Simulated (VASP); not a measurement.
# ZrPbO3 (P4/mmm) in VASP: notebook

Runs on ZrPbO3. Level: PBEsol. Tasks: single point.

Program: VASP 6.6.1. These are calculated values, not measurements. Logs are shortened: lines on timing, memory, paths and dates and some standing lists are left out, and cuts for length are marked.

### Step 1. The cell of the first run

Symmetry: P4/mmm, No. 123, tetragonal system. Conventional cell: a = 4.209 Å, b = 4.209 Å, c = 4.546 Å, α = 90.00°, β = 90.00°, γ = 90.00°. Within 2.8 Å of Zr (site symmetry 4/mmm) lie 6 O at 2.10 to 2.27 Å. Pb (site symmetry 4/mmm) has 12 O at 2.98 to 3.10 Å and 8 Zr at 3.74 Å within 3.9 Å. Within 2.8 Å of O (site symmetry mmm) lie 2 Zr at 2.10 Å. O (site symmetry 4/mmm) has 2 Zr at 2.27 Å and 4 Pb at 2.98 Å within 3.0 Å.

### Step 2. Single point, PBEsol (strain +0.000 along x and y, +0.080 along z)

Contents of INCAR:

```
SYSTEM = ZrPbO3
PREC = Accurate ; ENCUT = 520
EDIFF = 1E-6 ; ISMEAR = 0
SIGMA = 0.05 ; LREAL = .False.
LASPH = .True. ; NELM = 80
ALGO = Normal ; ISIF = 2
LWAVE = .False. ; LCHARG = .False.
GGA = PS ; NBANDS = 30
```

Contents of KPOINTS:

```
regular mesh
0
Gamma
  6 6 6
  0 0 0
```

Contents of POSCAR:

```
ZrPbO3
1.0
    4.2089330000      0.0000000000      0.0000000000
    0.0000000000      4.2089330000      0.0000000000
    0.0000000000      0.0000000000      4.5456476400
Zr Pb O
1 1 3
Direct
    0.0000000000      0.0000000000      0.0000000000
    0.5000000000      0.5000000000      0.5000000000
    0.5000000000      0.0000000000      0.0000000000
    0.0000000000      0.0000000000      0.5000000000
    0.0000000000      0.5000000000      0.0000000000
```

Potentials or basis: VASP PAW PBE potentials, release 64 (Zr_sv, Pb_d, O).

Run with:

```sh
$ cat potpaw_PBE.64/Zr_sv/POTCAR potpaw_PBE.64/Pb_d/POTCAR potpaw_PBE.64/O/POTCAR > POTCAR
$ mpirun -np 1 vasp_std > vasp.out
```

OUTCAR:

```text
SYSTEM = ZrPbO3
   PREC = Accurate
   ENCUT = 520
   EDIFF = 1E-6
   ISMEAR = 0
   LREAL = .False.
   LASPH = .True.
   NELM = 80
   ISIF = 2
   GGA = PS

 ion  position               nearest neighbor table
   1  0.000  0.000  0.000-   3 2.10   5 2.10   5 2.10   3 2.10   4 2.27   4 2.27   2 3.74   2 3.74
                             2 3.74   2 3.74   2 3.74   2 3.74   2 3.74   2 3.74
   2  0.500  0.500  0.500-   4 2.98   4 2.98   4 2.98   4 2.98   1 3.74   1 3.74   1 3.74   1 3.74
                             1 3.74   1 3.74   1 3.74   1 3.74
   3  0.500  0.000  0.000-   1 2.10   1 2.10
   4  0.000  0.000  0.500-   1 2.27   1 2.27   2 2.98   2 2.98   2 2.98   2 2.98
   5  0.000  0.500  0.000-   1 2.10   1 2.10

  LATTYP: Found a simple tetragonal cell.
 ALAT       =     4.2089330000
 C/A-ratio  =     1.0800000000

  Lattice vectors:

 A1 = (   4.2089330000,   0.0000000000,   0.0000000000)
 A2 = (   0.0000000000,   4.2089330000,   0.0000000000)
 A3 = (   0.0000000000,   0.0000000000,   4.5456476400)

Analysis of symmetry for initial positions (statically):
=====================================================================
 Subroutine PRICEL returns:
 Original cell was already a primitive cell.

 Routine SETGRP: Setting up the symmetry group for a
 simple tetragonal supercell.

 Subroutine GETGRP returns: Found 16 space group operations
 (whereof 16 operations were pure point group operations)
 out of a pool of 16 trial point group operations.

The static configuration has the point symmetry D_4h.

Analysis of symmetry for dynamics (positions and initial velocities):
=====================================================================
 Subroutine PRICEL returns:
 Original cell was already a primitive cell.

 Routine SETGRP: Setting up the symmetry group for a
 simple tetragonal supercell.

 Subroutine GETGRP returns: Found 16 space group operations
 (whereof 16 operations were pure point group operations)
 out of a pool of 16 trial point group operations.

The dynamic configuration has the point symmetry D_4h.

 Subroutine INISYM returns: Found 16 space group operations
 (whereof 16 operations are pure point group operations),
 and found     1 'primitive' translations

----------------------------------------------------------------------------------------

                                     Primitive cell

  volume of cell :      80.5267

  direct lattice vectors                    reciprocal lattice vectors
     4.208933000  0.000000000  0.000000000     0.237589907  0.000000000  0.000000000
     0.000000000  4.208933000  0.000000000     0.000000000  0.237589907  0.000000000
     0.000000000  0.000000000  4.545647640     0.000000000  0.000000000  0.219990655

  length of vectors
     4.208933000  4.208933000  4.545647640     0.237589907  0.237589907  0.219990655

  position of ions in fractional coordinates (direct lattice)
     0.000000000  0.000000000  0.000000000
     0.500000000  0.500000000  0.500000000
     0.500000000  0.000000000  0.000000000
     0.000000000  0.000000000  0.500000000
     0.000000000  0.500000000  0.000000000

  ion indices of the primitive-cell ions
   primitive index   ion index
                 1           1
                 2           2
                 3           3
                 4           4
                 5           5

----------------------------------------------------------------------------------------

 KPOINTS: regular mesh

Automatic generation of k-mesh.
 Grid dimensions read from file:
 generate k-points for:    6    6    6

 Generating k-lattice:

  Cartesian coordinates                     Fractional coordinates (reciprocal lattice)
     0.039598318  0.000000000  0.000000000     0.166666667  0.000000000  0.000000000
     0.000000000  0.039598318  0.000000000     0.000000000  0.166666667  0.000000000
     0.000000000  0.000000000  0.036665109     0.000000000  0.000000000  0.166666667

  Length of vectors
     0.039598318  0.039598318  0.036665109

  Shift w.r.t. Gamma in fractional coordinates (k-lattice)
     0.000000000  0.000000000  0.000000000

 Subroutine IBZKPT returns following result:
 ===========================================

 Found     40 irreducible k-points:

 Following reciprocal coordinates:
            Coordinates               Weight
  0.000000  0.000000  0.000000      1.000000
  0.166667  0.000000  0.000000      4.000000
  0.333333  0.000000  0.000000      4.000000
  0.500000  0.000000  0.000000      2.000000
  0.166667  0.166667  0.000000      4.000000
  0.333333  0.166667  0.000000      8.000000
[... 16 lines left out ...]
  0.333333  0.000000  0.333333      8.000000
  0.500000  0.000000  0.333333      4.000000
 [... further k-points ...]
   k-points           NKPTS =     40   k-points in BZ     NKDIM =     40   number of bands    NBANDS=     30
   number of dos      NEDOS =    301   number of ions     NIONS =      5
   total plane-waves  NPLWV =  36864
   dimension x,y,z NGX =    32 NGY =   32 NGZ =   36
   dimension x,y,z NGXF=    64 NGYF=   64 NGZF=   72
   ions per type =               1   1   3
   NGX,Y,Z   is equivalent  to a cutoff of  12.64, 12.64, 13.17 a.u.
   NGXF,Y,Z  is equivalent  to a cutoff of  25.28, 25.28, 26.33 a.u.
 SYSTEM =  ZrPbO3
   PREC   = accura    normal or accurate (medium, high low for compatibility)
   ISTART =      0    job   : 0-new  1-cont  2-samecut
   ICHARG =      2    charge: 1-file 2-atom 10-const
   ISPIN  =      1    spin polarized calculation?
   LNONCOLLINEAR =      F non collinear calculations
   LSORBIT =      F    spin-orbit coupling
   LASPH  =      T    aspherical Exc in radial PAW
   ENCUT  =  520.0 eV  38.22 Ry    6.18 a.u.   7.83  7.83  8.45*2*pi/ulx,y,z
   NELM   =     80;   NELMIN=  2; NELMDL= -5     # of ELM steps
   EDIFF  = 0.1E-05   stopping-criterion for ELM
   LREAL  =      F    real-space projection
   EDIFFG = 0.1E-04   stopping-criterion for IOM
   NSW    =      0    number of steps for IOM
   IBRION =     -1    ionic relax: 0-MD 1-quasi-New 2-CG
   NFREE  =      0    steps in history (QN), initial steepest desc. (CG)
   ISIF   =      2    stress and relaxation
   ISYM   =      2    0-nonsym 1-usesym 2-fastsym
   POTIM  = 0.5000    time-step for ionic-motion
   TEBEG  =    0.0;   TEEND  =   0.0 temperature during run
   PSTRESS=    0.0 pullay stress
   NELECT =      44.0000    total number of electrons
   NUPDOWN=      -1.0000    fix difference up-down
   EMIN   =  10.00;   EMAX   =-10.00  energy-range for DOS
   EFERMI =   0.00;   METHOD = LEGACY
   ISMEAR =     0;   SIGMA  =   0.05  broadening in eV -4-tet -1-fermi 0-gaus
   EFERMI_NEDOS =   21; number of points for ismear=-14 and -15
   IALGO  =     38    algorithm
   IMIX   =      4    mixing-type and parameters
     AMIX     =   0.40;   BMIX     =  1.00
     AMIX_MAG =   1.60;   BMIX_MAG =  1.00
  volume/ion in A,a.u.               =      16.11       108.68
  Fermi-wavevector in a.u.,A,eV,Ry     =   1.338379  2.529170 24.371551  1.791258
  Thomas-Fermi vector in A             =   2.466854
   LORBIT       =      0    0 simple, 1 ext, 2 COOP (PROOUT), +10 PAW based schemes
   GGA     = PS    functional components
   LHFCALC =     F    Hartree Fock is set to
   AEXX    =    0.0000 exact exchange contribution
   IVDW    =     0    specifies the selected vdW correction
   LEPSILON=     F    determine dielectric tensor
   LRPA    =     F    only Hartree local field effects (RPA)
 non-spin polarized calculation
 Gauss-broadening in eV      SIGMA  =   0.05
  energy-cutoff  :      520.00
  volume of cell :       80.53
 maximum number of plane-waves:      2204
 NGX is ok and might be reduce to    32
   NGX = 15   NGY = 15   NGZ = 17

 number of electron      43.9999998 magnetization

 Free energy of the ion-electron system (eV)
  ---------------------------------------------------
  ext. energy  EPLUGINS =         0.00000000
  ---------------------------------------------------
  free energy    TOTEN  =       -40.46812597 eV

  energy without entropy =      -40.46812597  energy(sigma->0) =      -40.46812597

 E-fermi :   4.7639     XC(G=0): -10.6351

 val. band max:        4.3747629569   @ k =   0.5000   0.5000   0.0000
 cond. band min:       6.0912081829   @ k =   0.5000   0.0000   0.0000
 fundamental gap:      1.7164452260
 Fermi energy:         4.7638531469

 k-point     1 :       0.0000    0.0000    0.0000
  band No.  band energies     occupation
      1     -43.2119      2.00000
      2     -21.3143      2.00000
      3     -21.3143      2.00000
      4     -21.2854      2.00000
      5     -12.1564      2.00000
      6     -11.9503      2.00000
[... 22 lines left out ...]
     29      10.1125      0.00000
     30      11.1762      0.00000

 k-point     2 :       0.1667    0.0000    0.0000
  band No.  band energies     occupation
      1     -43.2112      2.00000
      2     -21.3702      2.00000
      3     -21.3130      2.00000
      4     -21.2840      2.00000
      5     -12.0540      2.00000
      6     -11.8854      2.00000
[... 22 lines left out ...]
     29      10.3127      0.00000
     30      11.8803      0.00000

 k-point     3 :       0.3333    0.0000    0.0000
  band No.  band energies     occupation
      1     -43.2098      2.00000
      2     -21.4780      2.00000
      3     -21.3104      2.00000
      4     -21.2813      2.00000
      5     -11.9468      2.00000
      6     -11.8076      2.00000
[... 22 lines left out ...]
     29      10.3952      0.00000
     30      12.8292      0.00000

 k-point     4 :       0.5000    0.0000    0.0000
  band No.  band energies     occupation
      1     -43.2090      2.00000
      2     -21.5300      2.00000
      3     -21.3090      2.00000
      4     -21.2800      2.00000
      5     -11.8997      2.00000
      6     -11.7621      2.00000
[... 22 lines left out ...]
     29      10.4218      0.00000
     30      13.1551      0.00000

 k-point     5 :       0.1667    0.1667    0.0000
  band No.  band energies     occupation
      1     -43.2105      2.00000
      2     -21.3694      2.00000
      3     -21.3681      2.00000
      4     -21.2827      2.00000
      5     -11.9085      2.00000
      6     -11.8694      2.00000
[... 22 lines left out ...]
     29      10.5617      0.00000
     30      12.4832      0.00000
[... 526 lines left out ...]
     29      11.2381      0.00000
     30      12.0756      0.00000

 k-point    22 :       0.1667    0.0000    0.3333
  band No.  band energies     occupation
      1     -43.2106      2.00000
      2     -21.3686      2.00000
      3     -21.3484      2.00000
      4     -21.3116      2.00000
      5     -12.0108      2.00000
      6     -11.8142      2.00000
[... 22 lines left out ...]
     29      11.6347      0.00000
     30      12.4974      0.00000

 k-point    23 :       0.3333    0.0000    0.3333
  band No.  band energies     occupation
      1     -43.2091      2.00000
      2     -21.4760      2.00000
      3     -21.3451      2.00000
      4     -21.3089      2.00000
      5     -12.0530      2.00000
      6     -11.7678      2.00000
[... 22 lines left out ...]
     29      11.7578      0.00000
     30      13.4452      0.00000

 k-point    24 :       0.5000    0.0000    0.3333
  band No.  band energies     occupation
      1     -43.2084      2.00000
      2     -21.5277      2.00000
      3     -21.3434      2.00000
      4     -21.3075      2.00000
      5     -12.0768      2.00000
      6     -11.7495      2.00000
[... 22 lines left out ...]
     29      11.7549      0.00000
     30      13.6466      0.00000

 [... further k-points ...]

------------------------ aborting loop because EDIFF is reached ----------------------------------------

  FORCE on cell =-STRESS in cart. coord.  units (eV):
  Direction    XX          YY          ZZ          XY          YZ          ZX
  --------------------------------------------------------------------------------------
  -------------------------------------------------------------------------------------
  Total       -6.1115385     -6.1115385    -10.2533670      0.0000000      0.0000000      0.0000000
  in kB     -121.5965754   -121.5965754   -204.0033459      0.0000000      0.0000000      0.0000000
  external PRESSURE =    -149.0654989 kB  Pullay stress =       0.0000000 kB

 VOLUME and BASIS-vectors are now :
 -----------------------------------------------------------------------------
  energy-cutoff  :      520.00
  volume of cell :       80.53
      direct lattice vectors                 reciprocal lattice vectors
     4.208933000  0.000000000  0.000000000     0.237589907  0.000000000  0.000000000
     0.000000000  4.208933000  0.000000000     0.000000000  0.237589907  0.000000000
     0.000000000  0.000000000  4.545647640     0.000000000  0.000000000  0.219990655

 POSITION                                       TOTAL-FORCE (eV/Angst)
 -----------------------------------------------------------------------------------
      0.00000      0.00000      0.00000         0.000000      0.000000      0.000000
      2.10447      2.10447      2.27282         0.000000      0.000000      0.000000
      2.10447      0.00000      0.00000         0.000000      0.000000      0.000000
      0.00000      0.00000      2.27282         0.000000      0.000000      0.000000
      0.00000      2.10447      0.00000         0.000000      0.000000      0.000000
 -----------------------------------------------------------------------------------
    total drift:                                0.000000      0.000000     -0.000000

  FREE ENERGIE OF THE ION-ELECTRON SYSTEM (eV)
  ---------------------------------------------------
  free  energy   TOTEN  =       -40.4681259724 eV

  energy  without entropy=      -40.4681259724  energy(sigma->0) =      -40.46812597
```

Wall time 53 s (1 thread of AMD EPYC 9R45 (Zen 5), shared host); peak memory 0.21 GiB.

Results:

```yaml
Free_energy: -40.4681 eV
Pressure: -14.9 GPa
Band_gap_on_the_k_mesh: 1.72 eV, indirect (least direct gap 2.00 eV)
```

Caveat: the cell differs from its parent crystal (strain +0.000 along x and y, +0.080 along z); the PAW data sets were made with another functional, which shifts forces and pressure a little; spin-orbit coupling is left out, which moves the levels of the heavy elements. A k mesh can miss the band edges.

### Step 3. Single point, PBEsol (strain +0.080 along x and y, -0.040 along z)

Contents of INCAR:

```
  ALGO = Normal
  EDIFF = 1E-6
  ENCUT = 520
  GGA = PS
  ISIF = 2
  ISMEAR = 0
  LASPH = True
  LCHARG = False
  LREAL = False
  LWAVE = False
  NBANDS = 30
  NELM = 80
  PREC = Accurate
  SIGMA = 0.05
```

Contents of KPOINTS:

```
k-points
0
Gamma
  6 6 6
```

Edit POSCAR of step 2 so:

```diff
@@ -2,5 +2,5 @@
 1.0
-    4.2089330000      0.0000000000      0.0000000000
-    0.0000000000      4.2089330000      0.0000000000
-    0.0000000000      0.0000000000      4.5456476400
+    4.5456476400      0.0000000000      0.0000000000
+    0.0000000000      4.5456476400      0.0000000000
+    0.0000000000      0.0000000000      4.0405756800
 Zr Pb O
```

Potentials or basis: VASP PAW PBE potentials, release 64 (Zr_sv, Pb_d, O).

Run with:

```sh
$ cat potpaw_PBE.64/Zr_sv/POTCAR potpaw_PBE.64/Pb_d/POTCAR potpaw_PBE.64/O/POTCAR > POTCAR
$ mpirun -np 1 vasp_std > vasp.out
```

OUTCAR:

```text
EDIFF = 1E-6
   ENCUT = 520
   GGA = PS
   ISIF = 2
   ISMEAR = 0
   LASPH = True
   LREAL = False
   NELM = 80
   PREC = Accurate

 ion  position               nearest neighbor table
   1  0.000  0.000  0.000-   4 2.02   4 2.02   5 2.27   3 2.27   5 2.27   3 2.27   2 3.80   2 3.80
                             2 3.80   2 3.80   2 3.80   2 3.80   2 3.80   2 3.80
   2  0.500  0.500  0.500-   3 3.04   5 3.04   3 3.04   5 3.04   3 3.04   3 3.04   5 3.04   5 3.04
                             1 3.80   1 3.80   1 3.80   1 3.80   1 3.80   1 3.80   1 3.80   1 3.80
   3  0.500  0.000  0.000-   1 2.27   1 2.27   2 3.04   2 3.04   2 3.04   2 3.04
   4  0.000  0.000  0.500-   1 2.02   1 2.02
   5  0.000  0.500  0.000-   1 2.27   1 2.27   2 3.04   2 3.04   2 3.04   2 3.04

  LATTYP: Found a simple tetragonal cell.
 ALAT       =     4.5456476400
 C/A-ratio  =     0.8888888889

  Lattice vectors:

 A1 = (   4.5456476400,   0.0000000000,   0.0000000000)
 A2 = (   0.0000000000,   4.5456476400,   0.0000000000)
 A3 = (   0.0000000000,   0.0000000000,   4.0405756800)

Analysis of symmetry for initial positions (statically):
=====================================================================
 Subroutine PRICEL returns:
 Original cell was already a primitive cell.
[... 181 lines left out ...]
 fundamental gap:      1.3597978608
 Fermi energy:         4.2189353185

 k-point     1 :       0.0000    0.0000    0.0000
  band No.  band energies     occupation
      1     -43.7048      2.00000
      2     -21.8507      2.00000
      3     -21.7434      2.00000
      4     -21.7434      2.00000
      5     -12.6076      2.00000
      6     -12.2654      2.00000
[... 781 lines left out ...]
     29      10.2487      0.00000
     30      13.6997      0.00000

 [... further k-points ...]

------------------------ aborting loop because EDIFF is reached ----------------------------------------

  FORCE on cell =-STRESS in cart. coord.  units (eV):
  Direction    XX          YY          ZZ          XY          YZ          ZX
  --------------------------------------------------------------------------------------
  -------------------------------------------------------------------------------------
  Total      -11.5413160    -11.5413160     -2.6448023      0.0000000      0.0000000      0.0000000
  in kB     -221.4782758   -221.4782758    -50.7538522      0.0000000      0.0000000      0.0000000
  external PRESSURE =    -164.5701346 kB  Pullay stress =       0.0000000 kB

 VOLUME and BASIS-vectors are now :
 -----------------------------------------------------------------------------
  energy-cutoff  :      520.00
  volume of cell :       83.49
      direct lattice vectors                 reciprocal lattice vectors
     4.545647640  0.000000000  0.000000000     0.219990655  0.000000000  0.000000000
     0.000000000  4.545647640  0.000000000     0.000000000  0.219990655  0.000000000
     0.000000000  0.000000000  4.040575680     0.000000000  0.000000000  0.247489486

 POSITION                                       TOTAL-FORCE (eV/Angst)
 -----------------------------------------------------------------------------------
      0.00000      0.00000      0.00000         0.000000      0.000000      0.000000
      2.27282      2.27282      2.02029         0.000000      0.000000      0.000000
      2.27282      0.00000      0.00000         0.000000      0.000000      0.000000
      0.00000      0.00000      2.02029         0.000000      0.000000      0.000000
      0.00000      2.27282      0.00000         0.000000      0.000000      0.000000
 -----------------------------------------------------------------------------------
    total drift:                                0.000000      0.000000     -0.000000

  FREE ENERGIE OF THE ION-ELECTRON SYSTEM (eV)
  ---------------------------------------------------
  free  energy   TOTEN  =       -39.9482583149 eV

  energy  without entropy=      -39.9482583149  energy(sigma->0) =      -39.94825831
```

Run time: 52 s. Hardware: 1 thread of AMD EPYC 9R45 (Zen 5), shared host; peak memory 0.22 GiB.

Results:

| Property | Result |
| --- | --- |
| Free energy | -39.9483 eV |
| Pressure | -16.5 GPa |
| Band gap on the k mesh | 1.36 eV, indirect (least direct gap 1.54 eV) |

Caveat: the cell differs from its parent crystal (strain +0.080 along x and y, -0.040 along z); the PAW data sets were made with another functional, which shifts forces and pressure a little; spin-orbit coupling is left out, which moves the levels of the heavy elements.

[end of part 1 of 2]
